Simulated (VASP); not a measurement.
# CsMgBr3 (P6_3/mmc) in VASP: single point with PBE

Aim: the single point of CsMgBr3 with PBE.

Everything below comes from runs of VASP 6.6.1. Logs are shortened: lines on timing, memory, paths and dates and some standing lists are left out, and cuts for length are marked.

**1. The crystal as given**

It takes space group P6_3/mmc (No. 194, hexagonal). The conventional cell has a = 7.648 Å, b = 7.648 Å, c = 6.510 Å, α = 90.00°, β = 90.00°, γ = 120.00°. Cs (site symmetry -6m2) is surrounded by 12 Br at 3.83 to 3.98 Å. Mg (site symmetry -3m) is surrounded by 6 Br at 2.67 Å. Br (site symmetry mm2) is surrounded by 2 Mg at 2.67 Å.

The cell comes from a database or a generator and needn't be the stable form of this composition.

**2. Single point, PBE**

INCAR

```
PREC = Accurate
ENCUT = 520
EDIFF = 1E-6
ISMEAR = 0
SIGMA = 0.1
LREAL = F
LASPH = T
NELM = 100
ALGO = Fast
ISIF = 2
LWAVE = F
LCHARG = T
GGA = PE
LELF = T
LVHAR = T
NBANDS = 43
```

KPOINTS

```
Automatic mesh
0
Gamma
  3 3 4
```

POSCAR

```
CsMgBr3
1.0
    7.6483470000      0.0000000000      0.0000000000
   -3.8241730000      6.6236620000      0.0000000000
    0.0000000000      0.0000000000      6.5098850000
Cs Mg Br
2 2 6
Direct
    0.6666670000      0.3333330000      0.2500000000
    0.3333330000      0.6666670000      0.7500000000
    0.0000000000      0.0000000000      0.5000000000
    0.0000000000      0.0000000000      0.0000000000
    0.6796810000      0.8398400000      0.2500000000
    0.8398400000      0.1601600000      0.7500000000
    0.1601600000      0.8398400000      0.2500000000
    0.3203190000      0.1601600000      0.7500000000
    0.8398400000      0.6796810000      0.7500000000
    0.1601600000      0.3203190000      0.2500000000
```

Potentials or basis: VASP PAW PBE potentials, release 64 (Cs_sv, Mg, Br).

Run with:

```
$ cat potpaw_PBE.64/Cs_sv/POTCAR potpaw_PBE.64/Mg/POTCAR potpaw_PBE.64/Br/POTCAR > POTCAR
$ mpirun -np 1 vasp_std > vasp.out
```

OUTCAR:

```text
PREC = Accurate
   ENCUT = 520
   EDIFF = 1E-6
   ISMEAR = 0
   LREAL = F
   LASPH = T
   NELM = 100
   ISIF = 2
   GGA = PE

 ion  position               nearest neighbor table
   1  0.667  0.333  0.250-
   2  0.333  0.667  0.750-
   3  0.000  0.000  0.500-   9 2.67  10 2.67   5 2.67   8 2.67   7 2.67   6 2.67   4 3.25   4 3.25

   4  0.000  0.000  0.000-   9 2.67  10 2.67   5 2.67   8 2.67   7 2.67   6 2.67   3 3.25   3 3.25

   5  0.680  0.840  0.250-   3 2.67   4 2.67
   6  0.840  0.160  0.750-   3 2.67   4 2.67
   7  0.160  0.840  0.250-   3 2.67   4 2.67
   8  0.320  0.160  0.750-   3 2.67   4 2.67
   9  0.840  0.680  0.750-   3 2.67   4 2.67
  10  0.160  0.320  0.250-   3 2.67   4 2.67

  LATTYP: Found a hexagonal cell.
 ALAT       =     7.6483470000
 C/A-ratio  =     0.8511492745

  Lattice vectors:

 A1 = (   7.6483470000,   0.0000000000,   0.0000000000)
 A2 = (  -3.8241730000,   6.6236620000,   0.0000000000)
 A3 = (   0.0000000000,   0.0000000000,   6.5098850000)

Analysis of symmetry for initial positions (statically):
=====================================================================
 Subroutine PRICEL returns:
 Original cell was already a primitive cell.

 Routine SETGRP: Setting up the symmetry group for a
 hexagonal supercell.

 Subroutine GETGRP returns: Found 24 space group operations
 (whereof 12 operations were pure point group operations)
 out of a pool of 24 trial point group operations.

The static configuration has the point symmetry D_3d.
 The point group associated with its full space group is D_6h.

Analysis of symmetry for dynamics (positions and initial velocities):
=====================================================================
 Subroutine PRICEL returns:
 Original cell was already a primitive cell.

 Routine SETGRP: Setting up the symmetry group for a
 hexagonal supercell.

 Subroutine GETGRP returns: Found 24 space group operations
 (whereof 12 operations were pure point group operations)
 out of a pool of 24 trial point group operations.

The dynamic configuration has the point symmetry D_3d.
 The point group associated with its full space group is D_6h.

 Subroutine INISYM returns: Found 24 space group operations
 (whereof 12 operations are pure point group operations),
 and found     1 'primitive' translations

----------------------------------------------------------------------------------------

                                     Primitive cell

  volume of cell :     329.7912

  direct lattice vectors                    reciprocal lattice vectors
     7.648347000  0.000000000  0.000000000     0.130747206  0.075486934  0.000000000
    -3.824173000  6.623662000  0.000000000     0.000000000  0.150973887  0.000000000
     0.000000000  0.000000000  6.509885000     0.000000000  0.000000000  0.153612545

  length of vectors
     7.648347000  7.648346058  6.509885000     0.150973869  0.150973887  0.153612545

  position of ions in fractional coordinates (direct lattice)
     0.666667000  0.333333000  0.250000000
     0.333333000  0.666667000  0.750000000
     0.000000000  0.000000000  0.500000000
     0.000000000  0.000000000  0.000000000
     0.679681000  0.839840000  0.250000000
     0.839840000  0.160160000  0.750000000
     0.160160000  0.839840000  0.250000000
     0.320319000  0.160160000  0.750000000
     0.839840000  0.679681000  0.750000000
     0.160160000  0.320319000  0.250000000

  ion indices of the primitive-cell ions
   primitive index   ion index
                 1           1
                 2           2
                 3           3
                 4           4
                 5           5
                 6           6
                 7           7
                 8           8
                 9           9
                10          10

----------------------------------------------------------------------------------------

 KPOINTS: Automatic mesh

Automatic generation of k-mesh.
 Grid dimensions read from file:
 generate k-points for:    3    3    4

 Generating k-lattice:

  Cartesian coordinates                     Fractional coordinates (reciprocal lattice)
     0.043582402  0.025162311  0.000000000     0.333333333  0.000000000  0.000000000
     0.000000000  0.050324629  0.000000000     0.000000000  0.333333333  0.000000000
     0.000000000  0.000000000  0.038403136     0.000000000  0.000000000  0.250000000

  Length of vectors
     0.050324623  0.050324629  0.038403136

  Shift w.r.t. Gamma in fractional coordinates (k-lattice)
     0.000000000  0.000000000  0.000000000

 Subroutine IBZKPT returns following result:
 ===========================================

 Found      9 irreducible k-points:

 Following reciprocal coordinates:
            Coordinates               Weight
  0.000000  0.000000  0.000000      1.000000
  0.333333 -0.000000  0.000000      6.000000
  0.333333  0.333333  0.000000      2.000000
  0.000000  0.000000  0.250000      2.000000
  0.333333 -0.000000  0.250000     12.000000
  0.333333  0.333333  0.250000      4.000000
  0.000000  0.000000  0.500000      1.000000
  0.333333 -0.000000  0.500000      6.000000
  0.333333  0.333333  0.500000      2.000000
   k-points           NKPTS =      9   k-points in BZ     NKDIM =      9   number of bands    NBANDS=     43
   number of dos      NEDOS =    301   number of ions     NIONS =     10
   total plane-waves  NPLWV = 172800
   dimension x,y,z NGX =    60 NGY =   60 NGZ =   48
   dimension x,y,z NGXF=   120 NGYF=  120 NGZF=   96
   ions per type =               2   2   6
   NGX,Y,Z   is equivalent  to a cutoff of  13.04, 13.04, 12.26 a.u.
   NGXF,Y,Z  is equivalent  to a cutoff of  26.08, 26.08, 24.52 a.u.
 SYSTEM =  unknown system
   PREC   = accura    normal or accurate (medium, high low for compatibility)
   ISTART =      0    job   : 0-new  1-cont  2-samecut
   ICHARG =      2    charge: 1-file 2-atom 10-const
   ISPIN  =      1    spin polarized calculation?
   LNONCOLLINEAR =      F non collinear calculations
   LSORBIT =      F    spin-orbit coupling
   LASPH  =      T    aspherical Exc in radial PAW
   ENCUT  =  520.0 eV  38.22 Ry    6.18 a.u.  14.22 14.22 12.10*2*pi/ulx,y,z
   NELM   =    100;   NELMIN=  2; NELMDL= -5     # of ELM steps
   EDIFF  = 0.1E-05   stopping-criterion for ELM
   LREAL  =      F    real-space projection
   EDIFFG = 0.1E-04   stopping-criterion for IOM
   NSW    =      0    number of steps for IOM
   IBRION =     -1    ionic relax: 0-MD 1-quasi-New 2-CG
   NFREE  =      0    steps in history (QN), initial steepest desc. (CG)
   ISIF   =      2    stress and relaxation
   ISYM   =      2    0-nonsym 1-usesym 2-fastsym
   POTIM  = 0.5000    time-step for ionic-motion
   TEBEG  =    0.0;   TEEND  =   0.0 temperature during run
   PSTRESS=    0.0 pullay stress
   NELECT =      64.0000    total number of electrons
   NUPDOWN=      -1.0000    fix difference up-down
   EMIN   =  10.00;   EMAX   =-10.00  energy-range for DOS
   EFERMI =   0.00;   METHOD = LEGACY
   ISMEAR =     0;   SIGMA  =   0.10  broadening in eV -4-tet -1-fermi 0-gaus
   EFERMI_NEDOS =   21; number of points for ismear=-14 and -15
   IALGO  =     68    algorithm
   IMIX   =      4    mixing-type and parameters
     AMIX     =   0.40;   BMIX     =  1.00
     AMIX_MAG =   1.60;   BMIX_MAG =  1.00
  volume/ion in A,a.u.               =      32.98       222.55
  Fermi-wavevector in a.u.,A,eV,Ry     =   0.947811  1.791103 12.222738  0.898346
  Thomas-Fermi vector in A             =   2.075940
   LORBIT       =      0    0 simple, 1 ext, 2 COOP (PROOUT), +10 PAW based schemes
   GGA     = PE    functional components
   LHFCALC =     F    Hartree Fock is set to
   AEXX    =    0.0000 exact exchange contribution
   IVDW    =     0    specifies the selected vdW correction
   LEPSILON=     F    determine dielectric tensor
   LRPA    =     F    only Hartree local field effects (RPA)
 non-spin polarized calculation
 RMM-DIIS sequential band-by-band and
 Gauss-broadening in eV      SIGMA  =   0.10
  energy-cutoff  :      520.00
  volume of cell :      329.79
 maximum number of plane-waves:      8922
 NGX is ok and might be reduce to    60
   NGX = 29   NGY = 29   NGZ = 25

 number of electron      64.0000000 magnetization

 Free energy of the ion-electron system (eV)
  ---------------------------------------------------
  ext. energy  EPLUGINS =         0.00000000
  ---------------------------------------------------
  free energy    TOTEN  =       -31.22072831 eV

  energy without entropy =      -31.22072831  energy(sigma->0) =      -31.22072831

 E-fermi :   0.4149     XC(G=0):  -8.0295

 val. band max:       -0.0978542684   @ k =   0.0000   0.0000   0.0000
 cond. band min:       4.0666743423   @ k =   0.0000   0.0000   0.0000
 fundamental gap:      4.1645286108
 Fermi energy:         0.4148644127

 k-point     1 :       0.0000    0.0000    0.0000
  band No.  band energies     occupation
      1     -19.8074      2.00000
      2     -19.7984      2.00000
      3     -13.6217      2.00000
      4     -13.2141      2.00000
      5     -13.1444      2.00000
      6     -13.1444      2.00000
[... 35 lines left out ...]
     42       6.3853      0.00000
     43       6.4969      0.00000

 k-point     2 :       0.3333   -0.0000    0.0000
  band No.  band energies     occupation
      1     -19.8051      2.00000
      2     -19.7999      2.00000
      3     -13.5877      2.00000
      4     -13.2112      2.00000
      5     -13.1598      2.00000
      6     -13.1510      2.00000
[... 35 lines left out ...]
     42       7.1665      0.00000
     43       7.3529      0.00000

 k-point     3 :       0.3333    0.3333    0.0000
  band No.  band energies     occupation
      1     -19.8024      2.00000
      2     -19.8023      2.00000
      3     -13.5664      2.00000
      4     -13.2031      2.00000
      5     -13.2031      2.00000
      6     -13.1369      2.00000
[... 35 lines left out ...]
     42       7.6075      0.00000
     43       7.8453      0.00000

 k-point     4 :       0.0000    0.0000    0.2500
  band No.  band energies     occupation
      1     -19.8058      2.00000
      2     -19.7994      2.00000
      3     -13.5685      2.00000
      4     -13.2812      2.00000
      5     -13.1178      2.00000
      6     -13.1178      2.00000
[... 35 lines left out ...]
     42       7.0127      0.00000
     43       7.2986      0.00000

 k-point     5 :       0.3333   -0.0000    0.2500
  band No.  band energies     occupation
      1     -19.8041      2.00000
      2     -19.8004      2.00000
      3     -13.5315      2.00000
      4     -13.2433      2.00000
      5     -13.1687      2.00000
      6     -13.1230      2.00000
[... 35 lines left out ...]
     42       7.2594      0.00000
     43       7.3375      0.00000

 k-point     6 :       0.3333    0.3333    0.2500
  band No.  band energies     occupation
      1     -19.8021      2.00000
      2     -19.8021      2.00000
      3     -13.5077      2.00000
      4     -13.2044      2.00000
      5     -13.1818      2.00000
      6     -13.1817      2.00000
[... 35 lines left out ...]
     42       7.2320      0.00000
     43       7.8027      0.00000

 k-point     7 :       0.0000    0.0000    0.5000
  band No.  band energies     occupation
      1     -19.8023      2.00000
      2     -19.8023      2.00000
      3     -13.4317      2.00000
      4     -13.4317      2.00000
      5     -13.0537      2.00000
      6     -13.0537      2.00000
[... 35 lines left out ...]
     42       6.8353      0.00000
     43       7.0815      0.00000

 k-point     8 :       0.3333   -0.0000    0.5000
  band No.  band energies     occupation
      1     -19.8020      2.00000
      2     -19.8020      2.00000
      3     -13.3901      2.00000
      4     -13.3901      2.00000
      5     -13.1100      2.00000
      6     -13.1100      2.00000
[... 35 lines left out ...]
     42       7.2885      0.00000
     43       7.6838      0.00000

 k-point     9 :       0.3333    0.3333    0.5000
  band No.  band energies     occupation
      1     -19.8018      2.00000
      2     -19.8018      2.00000
      3     -13.3604      2.00000
      4     -13.3604      2.00000
      5     -13.1505      2.00000
      6     -13.1505      2.00000
[... 35 lines left out ...]
     42       7.1319      0.00000
     43       7.9937      0.00000

------------------------ aborting loop because EDIFF is reached ----------------------------------------

  FORCE on cell =-STRESS in cart. coord.  units (eV):
  Direction    XX          YY          ZZ          XY          YZ          ZX
  --------------------------------------------------------------------------------------
  -------------------------------------------------------------------------------------
  Total        1.8629157      1.8629152      1.8985701      0.0000001     -0.0000000     -0.0000000
  in kB        9.0503364      9.0503342      9.2235513      0.0000007     -0.0000000     -0.0000000
  external PRESSURE =       9.1080740 kB  Pullay stress =       0.0000000 kB

 VOLUME and BASIS-vectors are now :
 -----------------------------------------------------------------------------
  energy-cutoff  :      520.00
  volume of cell :      329.79
      direct lattice vectors                 reciprocal lattice vectors
     7.648347000  0.000000000  0.000000000     0.130747206  0.075486934  0.000000000
    -3.824173000  6.623662000  0.000000000     0.000000000  0.150973887  0.000000000
     0.000000000  0.000000000  6.509885000     0.000000000  0.000000000  0.153612545

 POSITION                                       TOTAL-FORCE (eV/Angst)
 -----------------------------------------------------------------------------------
      3.82418      2.20789      1.62747        -0.000000      0.000000     -0.000000
     -0.00000      4.41578      4.88241        -0.000000      0.000000     -0.000000
      0.00000      0.00000      3.25494        -0.000000      0.000000     -0.000000
      0.00000      0.00000      0.00000        -0.000000      0.000000     -0.000000
      1.98674      5.56282      1.62747        -0.030027     -0.017336      0.000000
      5.81091      1.06085      4.88241        -0.030027      0.017336     -0.000000
     -1.98673      5.56282      1.62747         0.030027     -0.017336      0.000000
      1.83743      1.06085      4.88241         0.030027      0.017336     -0.000000
      3.82417      4.50198      4.88241        -0.000000     -0.034673     -0.000000
      0.00000      2.12168      1.62747         0.000000      0.034673     -0.000000
 -----------------------------------------------------------------------------------
    total drift:                               -0.003728      0.001470      0.000002

  FREE ENERGIE OF THE ION-ELECTRON SYSTEM (eV)
  ---------------------------------------------------
  free  energy   TOTEN  =       -31.2207283105 eV

  energy  without entropy=      -31.2207283105  energy(sigma->0) =      -31.22072831
```

Wall time 1.8 min (1 thread of Intel Xeon 6975P-C (Granite Rapids), shared host); peak memory 0.47 GiB.

What came out:

```yaml
Free_energy: -31.2207 eV
Pressure: 0.9 GPa
Largest_force: 0.035 eV/Å
Band_gap_on_the_k_mesh: 4.16 eV, direct
```

Forces in eV/Å, atoms in the order of the input:
```
Cs   0.000  0.000  0.000
Cs   0.000  0.000  0.000
Mg   0.000  0.000  0.000
Mg   0.000  0.000  0.000
Br  -0.030 -0.017  0.000
Br  -0.030  0.017  0.000
Br   0.030 -0.017  0.000
Br   0.030  0.017  0.000
Br   0.000 -0.035  0.000
Br   0.000  0.035  0.000
```

Levels at points of the mesh, in eV from the valence-band top:
```tsv
k point	band 30	band 31	band 32	band 33	band 34	band 35
(0.00, 0.00, 0.00)	-0.26	-0.26	0.00	4.16	5.32	5.72
(0.00, 0.00, 0.50)	-0.31	-0.31	-0.31	5.16	5.16	5.79
```

Caveat: spin-orbit coupling is left out, which moves the levels of the heavy elements. PBE gaps usually lie below the measured ones, often by a third to a half.
